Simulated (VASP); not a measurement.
# ThIr2: accuracy against cost in the SCF solver and PAW data sets, part 2 of 3

Aim: find what the SCF solver and PAW data sets change for ThIr2, and what they cost. The series runs use PBEsol. The start is a cell from a database of measured crystal structures.

VASP 6.6.1, plane waves and PAW; the level of theory is named at each step.

Still holding for the runs below: The k-mesh is coarse for a metal.

So far. Step 3 (SCF solver: ALGO = Fast): Against the first of the series the energy stays within 0.01 meV an atom and the pressure within 0.01 GPa, after 25 cycles in 34 s. Step 4 (SCF solver: ALGO = VeryFast): Against the first of the series the energy stays within 0.01 meV an atom; the pressure moves by -0.01 GPa, after 43 cycles in 48 s.

## 5. SCF solver: ALGO = All

Level of this step: PBEsol; plane waves and PAW (Th, Ir) (VASP).

INCAR

```
SYSTEM = ThIr2
PREC = Accurate
ENCUT = 400
EDIFF = 1E-06
NELM = 100
ISMEAR = -1
SIGMA = 0.05
LREAL = .FALSE.
ALGO = All
GGA = PS
NBANDS = 37
LASPH = .TRUE.
LORBIT = 11
LWAVE = .FALSE.
LCHARG = .FALSE.
KPAR = 4
ISIF = 2
```

POSCAR

```
ThIr2
1.0
    0.0000000000      3.8210000000      3.8210000000
    3.8210000000      0.0000000000      3.8210000000
    3.8210000000      3.8210000000      0.0000000000
Th Ir
2 4
Direct
    0.0000000000      0.0000000000      0.0000000000
    0.2500000000      0.2500000000      0.2500000000
    0.6250000000      0.6250000000      0.6250000000
    0.1250000000      0.6250000000      0.6250000000
    0.6250000000      0.6250000000      0.1250000000
    0.6250000000      0.1250000000      0.6250000000
```

KPOINTS

```
Automatic mesh
0
Gamma
5 5 5
0 0 0
```

The projector-augmented-wave data sets are Th and Ir (PBE family, release 64).

On the command line:

```
$ mpirun -np 4 vasp_std
```

Output:

```text
[... set-up lines as in an earlier step ...]
 entering main loop
       N       E                     dE             d eps       ncg     rms           ort
DAV:   1     0.569590068016E+03    0.56959E+03   -0.23569E+04   370   0.137E+03
DAV:   2     0.432529729631E+02   -0.52634E+03   -0.50605E+03   370   0.411E+02
DAV:   3    -0.578177170974E+02   -0.10107E+03   -0.98429E+02   370   0.141E+02
DAV:   4    -0.650096259878E+02   -0.71919E+01   -0.70523E+01   370   0.449E+01
DAV:   5    -0.652241696355E+02   -0.21454E+00   -0.21316E+00   370   0.679E+00
SDA:   6    -0.527695106281E+02    0.12455E+02   -0.21316E+00   370   0.510E+02   0.000E+00
 gam= 0.000 g(H,U,f)=  0.350E+02 0.143E+02 0.179E+01 ort(H,U,f) = 0.000E+00 0.000E+00 0.000E+00
 gam= 0.000 trial= 0.400  step=  0.2523 mean=  0.4000
CGA:   7    -0.592934735234E+02   -0.65240E+01   -0.64385E+01   370   0.281E+01  -0.312E+00
 gam= 0.055 g(H,U,f)=  0.265E+01 0.137E+00 0.195E-01 ort(H,U,f) =-0.597E+00 0.181E+00 0.104E+00
 gam= 0.055 trial= 0.385  step=  0.5775 mean=  0.3852
[...]
gam= 0.330 trial= 0.550  step=  0.8010 mean=  0.5496
CGA:  20    -0.603687346107E+02   -0.16392E-04   -0.16296E-04   370   0.229E-04   0.769E-06
 gam= 0.553 g(H,U,f)=  0.198E-04 0.211E-05 0.997E-06 ort(H,U,f) = 0.466E-06 0.225E-06 0.777E-07
 gam= 0.553 trial= 0.575  step=  0.5420 mean=  0.5747
CGA:  21    -0.603687409361E+02   -0.63254E-05   -0.63187E-05   370   0.152E-04  -0.456E-06
 gam= 0.665 g(H,U,f)=  0.124E-04 0.223E-05 0.601E-06 ort(H,U,f) = 0.401E-06-0.458E-06-0.400E-06
 gam= 0.665 trial= 0.571  step=  0.4978 mean=  0.5715
CGA:  22    -0.603687446285E+02   -0.36925E-05   -0.37159E-05   370   0.456E-05   0.645E-06
 gam= 0.299 g(H,U,f)=  0.417E-05 0.284E-06 0.981E-07 ort(H,U,f) = 0.101E-05-0.364E-06-0.716E-09
 gam= 0.299 trial= 0.564  step=  0.7484 mean=  0.5641
CGA:  23    -0.603687464241E+02   -0.17955E-05   -0.17769E-05   370   0.166E-05   0.217E-06
 gam= 0.365 g(H,U,f)=  0.161E-05 0.406E-07 0.147E-07 ort(H,U,f) = 0.319E-06-0.680E-07-0.341E-07
 gam= 0.365 trial= 0.583  step=  0.6443 mean=  0.5825
CGA:  24    -0.603687469943E+02   -0.57023E-06   -0.56150E-06   370   0.880E-06   0.290E-06
 gam= 0.529 g(H,U,f)=  0.750E-06 0.106E-06 0.228E-07 ort(H,U,f) = 0.310E-06-0.152E-07-0.528E-08
 gam= 0.529 trial= 0.589  step=  0.5762 mean=  0.5887
 final diagonalization occupied
   1 F= -.60368747E+02 E0= -.60338169E+02  d E =-.611569E-01
```

Wall time 40 s (4 MPI ranks of Intel Xeon Platinum 8259CL at 2.50GHz (Skylake/Cascade Lake), shared host); peak memory 0.93 GiB; 2.6 min of CPU time.

OUTCAR, selected parts (step 5):

```text
  Total       -0.9941543     -0.9941543     -0.9941543      0.0000000      0.0000000     -0.0000000
  in kB      -14.2758920    -14.2758920    -14.2758920      0.0000000      0.0000000     -0.0000000
  external PRESSURE =     -14.2758920 kB  Pullay stress =       0.0000000 kB

 POSITION                                       TOTAL-FORCE (eV/Angst)
 -----------------------------------------------------------------------------------
      0.00000      0.00000      0.00000         0.000000      0.000000      0.000000
      1.91050      1.91050      1.91050        -0.000000     -0.000000     -0.000000
      4.77625      4.77625      4.77625        -0.000000     -0.000000     -0.000000
      4.77625      2.86575      2.86575        -0.000000     -0.000000     -0.000000
      2.86575      2.86575      4.77625        -0.000000     -0.000000     -0.000000
      2.86575      4.77625      2.86575        -0.000000     -0.000000     -0.000000
 -----------------------------------------------------------------------------------
    total drift:                                0.000000      0.000000      0.000000

  FREE ENERGIE OF THE ION-ELECTRON SYSTEM (eV)
  ---------------------------------------------------
  free  energy   TOTEN  =       -60.3687469943 eV

  energy  without entropy=      -60.3075900769  energy(sigma->0) =      -60.33816854

[... 2 parts as in an earlier step ...]

[... 1 further part left out ...]
[key lines of the parts left out:]
E-fermi :   9.3429
```

Against the first of the series the energy stays within 0.01 meV an atom and the pressure within 0.01 GPa, after 24 cycles in 40 s.

## 6. SCF solver: ALGO = Damped

INCAR, as its differences from that of step 5:

```diff
@@ -8,3 +8,3 @@
 LREAL = .FALSE.
-ALGO = All
+ALGO = Damped
 GGA = PS
```

POSCAR is that of step 5.

KPOINTS is that of step 5.

On the command line:

```
$ mpirun -np 4 vasp_std
```

Output:

```text
[... set-up lines as in an earlier step ...]
 entering main loop
       N       E                     dE             d eps       ncg     rms           ort
DAV:   1     0.797216078475E+03    0.79722E+03   -0.21123E+04   370   0.137E+03
DAV:   2     0.211446781010E+03   -0.58577E+03   -0.57102E+03   370   0.471E+02
DAV:   3     0.273355599134E+02   -0.18411E+03   -0.17652E+03   370   0.205E+02
DAV:   4    -0.279418857794E+02   -0.55277E+02   -0.53146E+02   370   0.115E+02
[...]
DMP:  98    -0.603682481581E+02   -0.31305E-04   -0.29582E-04   370   0.446E-04   0.769E-04
DMP:  99    -0.603682773787E+02   -0.29221E-04   -0.27810E-04   370   0.421E-04   0.718E-04
DMP: 100    -0.603683048529E+02   -0.27474E-04   -0.26132E-04   370   0.396E-04   0.675E-04
 final diagonalization occupied
 -----------------------------------------------------------------------------
|                                                                             |
|           W    W    AA    RRRRR   N    N  II  N    N   GGGG   !!!           |
|           W    W   A  A   R    R  NN   N  II  NN   N  G    G  !!!           |
|           W    W  A    A  R    R  N N  N  II  N N  N  G       !!!           |
|           W WW W  AAAAAA  RRRRR   N  N N  II  N  N N  G  GGG   !            |
|           WW  WW  A    A  R   R   N   NN  II  N   NN  G    G                |
|           W    W  A    A  R    R  N    N  II  N    N   GGGG   !!!           |
|                                                                             |
|     The electronic self-consistency was not achieved in the given           |
|     number of steps (NELM). The forces and other quantities evaluated       |
|     might not be reliable so examine the results carefully. If you find     |
|     spurious results, we suggest increasing NELM, if you were close to      |
|     convergence or switching to a different ALGO or adjusting the           |
|     density mixing parameters otherwise.                                    |
|                                                                             |
 -----------------------------------------------------------------------------

   1 F= -.60368305E+02 E0= -.60337719E+02  d E =-.611724E-01
```

Elapsed: 86 s, on 4 MPI ranks; peak memory 0.93 GiB.

From OUTCAR (step 6):

```text
 k-point     1 :       0.0000    0.0000    0.0000
  band No.  band energies     occupation
    ...
     24       8.3423      2.00000
     25       8.3423      2.00000
     26       8.3423      2.00000
     27       8.4636      2.00000
     28       8.4636      2.00000
     29       9.7412      0.00070
     30       9.7412      0.00070
     31       9.7412      0.00070
     32       9.7840      0.00030
     33      11.0999      0.00000
    ...

  Total       -1.0249019     -1.0249019     -1.0249019      0.0000000      0.0000000      0.0000000
  in kB      -14.7174230    -14.7174230    -14.7174230      0.0000000      0.0000000      0.0000000
  external PRESSURE =     -14.7174230 kB  Pullay stress =       0.0000000 kB

 POSITION                                       TOTAL-FORCE (eV/Angst)
 -----------------------------------------------------------------------------------
      0.00000      0.00000      0.00000         0.000000      0.000000      0.000000
      1.91050      1.91050      1.91050        -0.000000     -0.000000     -0.000000
      4.77625      4.77625      4.77625         0.000000     -0.000000      0.000000
      4.77625      2.86575      2.86575         0.000000     -0.000000      0.000000
      2.86575      2.86575      4.77625         0.000000     -0.000000      0.000000
      2.86575      4.77625      2.86575         0.000000     -0.000000      0.000000
 -----------------------------------------------------------------------------------
    total drift:                                0.000000      0.000000      0.000000

  FREE ENERGIE OF THE ION-ELECTRON SYSTEM (eV)
  ---------------------------------------------------
  free  energy   TOTEN  =       -60.3683048529 eV

  energy  without entropy=      -60.3071324266  energy(sigma->0) =      -60.33771864

[... 9 parts as in an earlier step ...]

[... 10 further parts left out ...]
[key lines of the parts left out:]
E-fermi :   9.3433
```

EDIFF was not reached within NELM cycles, so the run counts as unconverged.

## 7. SCF solver: AMIX = 0.1, BMIX = 0.01

INCAR, as its differences from that of step 6:

```diff
@@ -8,3 +8,3 @@
 LREAL = .FALSE.
-ALGO = Damped
+ALGO = Normal
 GGA = PS
@@ -17 +17,3 @@
 ISIF = 2
+AMIX = 0.1
+BMIX = 0.01
```

POSCAR is that of step 6.

KPOINTS is that of step 6.

On the command line:

```
$ mpirun -np 4 vasp_std
```

Output:

```text
[... set-up lines as in an earlier step ...]
 entering main loop
       N       E                     dE             d eps       ncg     rms          rms(c)
[... 5 cycles as in an earlier step ...]
DAV:   6    -0.632181289835E+02    0.20060E+01   -0.23171E+00  1280   0.867E+00    0.538E+01
DAV:   7    -0.609025955855E+02    0.23155E+01   -0.75113E+00   955   0.179E+01    0.271E+01
DAV:   8    -0.608403355613E+02    0.62260E-01   -0.74232E+00  1153   0.142E+01    0.902E+00
DAV:   9    -0.607316145659E+02    0.10872E+00   -0.69660E-01  1075   0.361E+00    0.131E+01
[...]
DAV:  19    -0.603687502327E+02    0.10086E-05   -0.41882E-06   896   0.113E-02    0.326E-02
DAV:  20    -0.603687487337E+02    0.14990E-05   -0.87175E-06  1032   0.149E-02    0.376E-02
DAV:  21    -0.603687486677E+02    0.66037E-07   -0.70032E-07   536   0.524E-03
   1 F= -.60368749E+02 E0= -.60338176E+02  d E =-.611447E-01
```

Run time: 25 s. Hardware: 4 MPI ranks; peak memory 0.88 GiB.

OUTCAR, selected parts (step 7):

```text
  Total       -0.9977664     -0.9977664     -0.9977664      0.0000000      0.0000000      0.0000000
  in kB      -14.3277619    -14.3277619    -14.3277619      0.0000000      0.0000000      0.0000000
  external PRESSURE =     -14.3277619 kB  Pullay stress =       0.0000000 kB

  FREE ENERGIE OF THE ION-ELECTRON SYSTEM (eV)
  ---------------------------------------------------
  free  energy   TOTEN  =       -60.3687486677 eV

  energy  without entropy=      -60.3076040034  energy(sigma->0) =      -60.33817634

[... 3 parts as in an earlier step ...]

[... 1 further part left out ...]
[key lines of the parts left out:]
E-fermi :   9.3429
```

Against the first of the series the energy stays within 0.01 meV an atom and the pressure within 0.01 GPa, after 21 cycles in 25 s.

## 8. SCF solver: AMIX = 0.8

INCAR, as its differences from that of step 7:

```diff
@@ -17,3 +17,2 @@
 ISIF = 2
-AMIX = 0.1
-BMIX = 0.01
+AMIX = 0.8
```

POSCAR is that of step 7.

KPOINTS is that of step 7.

On the command line:

```
$ mpirun -np 4 vasp_std
```

Output:

```text
[... set-up lines as in an earlier step ...]
 entering main loop
       N       E                     dE             d eps       ncg     rms          rms(c)
[... 5 cycles as in an earlier step ...]
DAV:   6    -0.682012230029E+02   -0.29771E+01   -0.93057E+01  1264   0.592E+01    0.244E+01
DAV:   7    -0.772704054084E+02   -0.90692E+01   -0.26284E+02  1318   0.694E+01    0.643E+01
DAV:   8    -0.609648876805E+02    0.16306E+02   -0.20927E+02  1124   0.735E+01    0.211E+01
DAV:   9    -0.608252291861E+02    0.13966E+00   -0.15454E+01  1088   0.197E+01    0.771E+00
[...]
DAV:  21    -0.603687609392E+02    0.27303E-04   -0.34565E-05  1171   0.273E-02    0.271E-01
DAV:  22    -0.603687476147E+02    0.13325E-04   -0.53024E-05  1096   0.315E-02    0.853E-02
DAV:  23    -0.603687477701E+02   -0.15547E-06   -0.70371E-06  1152   0.112E-02
   1 F= -.60368748E+02 E0= -.60338170E+02  d E =-.611555E-01
```

Run time: 28 s. Hardware: 4 MPI ranks; peak memory 0.89 GiB.

From OUTCAR (step 8):

```text
  Total       -1.0007691     -1.0007691     -1.0007691      0.0000000      0.0000000      0.0000000
  in kB      -14.3708796    -14.3708796    -14.3708796      0.0000000      0.0000000      0.0000000
  external PRESSURE =     -14.3708796 kB  Pullay stress =       0.0000000 kB

 POSITION                                       TOTAL-FORCE (eV/Angst)
 -----------------------------------------------------------------------------------
      0.00000      0.00000      0.00000        -0.000000     -0.000000     -0.000000
      1.91050      1.91050      1.91050         0.000000      0.000000      0.000000
      4.77625      4.77625      4.77625         0.000000      0.000000     -0.000000
      4.77625      2.86575      2.86575         0.000000      0.000000     -0.000000
      2.86575      2.86575      4.77625         0.000000      0.000000     -0.000000
      2.86575      4.77625      2.86575         0.000000      0.000000     -0.000000
 -----------------------------------------------------------------------------------
    total drift:                                0.000000      0.000000      0.000000

  FREE ENERGIE OF THE ION-ELECTRON SYSTEM (eV)
  ---------------------------------------------------
  free  energy   TOTEN  =       -60.3687477701 eV

  energy  without entropy=      -60.3075922895  energy(sigma->0) =      -60.33817003

[... 2 parts as in an earlier step ...]

[... 1 further part left out ...]
[key lines of the parts left out:]
E-fermi :   9.3430
```

Against the first of the series the energy stays within 0.01 meV an atom and the pressure within 0.01 GPa, after 23 cycles in 28 s.

## 9. SCF solver: IMIX = 1, AMIX = 0.2

INCAR, as its differences from that of step 8:

```diff
@@ -17,2 +17,3 @@
 ISIF = 2
-AMIX = 0.8
+IMIX = 1
+AMIX = 0.2
```

POSCAR is that of step 8.

KPOINTS is that of step 8.

On the command line:

```
$ mpirun -np 4 vasp_std
```

Output:

```text
[... set-up lines as in an earlier step ...]
 entering main loop
       N       E                     dE             d eps       ncg     rms          rms(c)
[... 5 cycles as in an earlier step ...]
DAV:   6    -0.623509816754E+02    0.28732E+01   -0.55849E+00  1112   0.140E+01    0.444E+01
DAV:   7    -0.613988447449E+02    0.95214E+00   -0.85419E-01  1089   0.582E+00    0.346E+01
DAV:   8    -0.608998371871E+02    0.49901E+00   -0.40106E-01  1104   0.358E+00    0.293E+01
DAV:   9    -0.606484617464E+02    0.25138E+00   -0.20737E-01  1264   0.256E+00    0.244E+01
[...]
DAV:  30    -0.603687479645E+02    0.29299E-05   -0.64380E-07   521   0.429E-03    0.259E-01
DAV:  31    -0.603687464665E+02    0.14980E-05   -0.57868E-07   495   0.414E-03    0.207E-01
DAV:  32    -0.603687458038E+02    0.66276E-06   -0.48862E-07   490   0.392E-03
   1 F= -.60368746E+02 E0= -.60338169E+02  d E =-.611543E-01
```

Wall time 36 s (4 MPI ranks); peak memory 0.84 GiB; 2.3 min of CPU time.

Parts of OUTCAR (step 9):

```text
  Total       -0.9924001     -0.9924001     -0.9924001      0.0000000     -0.0000000      0.0000000
  in kB      -14.2507029    -14.2507029    -14.2507029      0.0000000     -0.0000000      0.0000000
  external PRESSURE =     -14.2507029 kB  Pullay stress =       0.0000000 kB

 POSITION                                       TOTAL-FORCE (eV/Angst)
 -----------------------------------------------------------------------------------
      0.00000      0.00000      0.00000        -0.000000     -0.000000     -0.000000
      1.91050      1.91050      1.91050         0.000000      0.000000      0.000000
      4.77625      4.77625      4.77625        -0.000000      0.000000      0.000000
      4.77625      2.86575      2.86575        -0.000000      0.000000      0.000000
      2.86575      2.86575      4.77625        -0.000000      0.000000      0.000000
      2.86575      4.77625      2.86575        -0.000000      0.000000      0.000000
 -----------------------------------------------------------------------------------
    total drift:                                0.000000      0.000000      0.000000

  FREE ENERGIE OF THE ION-ELECTRON SYSTEM (eV)
  ---------------------------------------------------
  free  energy   TOTEN  =       -60.3687458038 eV

  energy  without entropy=      -60.3075914883  energy(sigma->0) =      -60.33816865

[... 2 parts as in an earlier step ...]

[... 1 further part left out ...]
[key lines of the parts left out:]
E-fermi :   9.3429
```

Against the first of the series the energy stays within 0.01 meV an atom; the pressure moves by +0.01 GPa, after 32 cycles in 36 s.

## 10. The SCF solver series as a table

This step: convergence of PBEsol results with the solver; plane waves and PAW (VASP 6.6.1).

No new run; the numbers come from the runs before.

Differences are taken from the run with ALGO = Normal. Results of the series, by row:

```
                setting         status  energy less the reference (meV/atom)  pressure (GPa)  SCF cycles  wall time (s)
          ALGO = Normal      converged                                     0          -1.432          21             27
            ALGO = Fast      converged                              0.002462          -1.435          25             34
        ALGO = VeryFast      converged                               0.00114          -1.443          43             48
             ALGO = All      converged                               6.43e-4          -1.428          24             40
          ALGO = Damped  not_converged                                     -               -           -             86
AMIX = 0.1, BMIX = 0.01      converged                              -6.57e-4          -1.433          21             25
             AMIX = 0.8      converged                               3.95e-4          -1.437          23             28
   IMIX = 1, AMIX = 0.2      converged                               6.25e-4          -1.425          32             36
```

## 11. PAW data sets: minimal 64: Th Ir

This step: PBEsol; plane waves and PAW (Th, Ir) (VASP 6.6.1).

Data sets differ in which electrons are valence and how hard the partial waves are.

INCAR, as its differences from that of step 9:

```diff
@@ -17,3 +17 @@
 ISIF = 2
-IMIX = 1
-AMIX = 0.2
```

POSCAR is that of step 9.

KPOINTS is that of step 9.

On the command line:

```
$ mpirun -np 4 vasp_std
```

Output:

```text
[... set-up lines as in an earlier step ...]
 entering main loop
       N       E                     dE             d eps       ncg     rms          rms(c)
[... 21 cycles as in an earlier step ...]
   1 F= -.60368748E+02 E0= -.60338172E+02  d E =-.611505E-01
```

It took 25 s on 4 MPI ranks; peak memory 0.88 GiB; 97 s of CPU time.

Parts of OUTCAR (step 11):

```text
   NELECT =      60.0000    total number of electrons

 E-fermi :   9.3430

[... 21 parts as in an earlier step ...]

[... 1 further part left out ...]
```

This step gave:

```
SCF cycles : 21
pressure   : -1.432 GPa
```

The series starts at -10.0564 eV an atom and -1.43 GPa, after 21 cycles in 25 s.

## 12. PAW data sets: recommended 54: Th Ir

INCAR is that of step 11.

POSCAR is that of step 11.

KPOINTS is that of step 11.

Potentials, in the order of the species: Th and Ir (PBE family, release 54).

On the command line:

```
$ mpirun -np 4 vasp_std
```

Output:

```text
[... set-up lines as in an earlier step ...]
 entering main loop
       N       E                     dE             d eps       ncg     rms          rms(c)
[... 21 cycles as in an earlier step ...]
   1 F= -.60368748E+02 E0= -.60338172E+02  d E =-.611505E-01
```

Wall time 26 s (4 MPI ranks); peak memory 0.89 GiB; 99 s of CPU time.

Parts of OUTCAR (step 12):

```text
[... 6 parts as in an earlier step ...]

[... 1 further part left out ...]
[key lines of the parts left out:]
E-fermi :   9.3430
```

With 60 valence electrons the pressure is -1.43 GPa, +0.00 GPa from the first of the series, after 21 cycles in 26 s.

[end of part 2 of 3]

[Lines on the potential files, build, host, timing and source positions are cut from VASP's logs without a mark.]

[Logs are printed without paths, hosts, clocks, repeated set-up lines and the standing remarks that a program may print on its own settings, such as how far it seeks lower states.]

[Hosts, paths, dates, database ids (printed as entryN), source tags and the programs' standing remarks are cut or masked in the printed files.]

[A measured line is paired with the nearest computed mode of its activity, which favours agreement.]

[In band tables of VASP the shares of atoms and orbitals are scaled to a sum of 1 inside the atoms' spheres.]
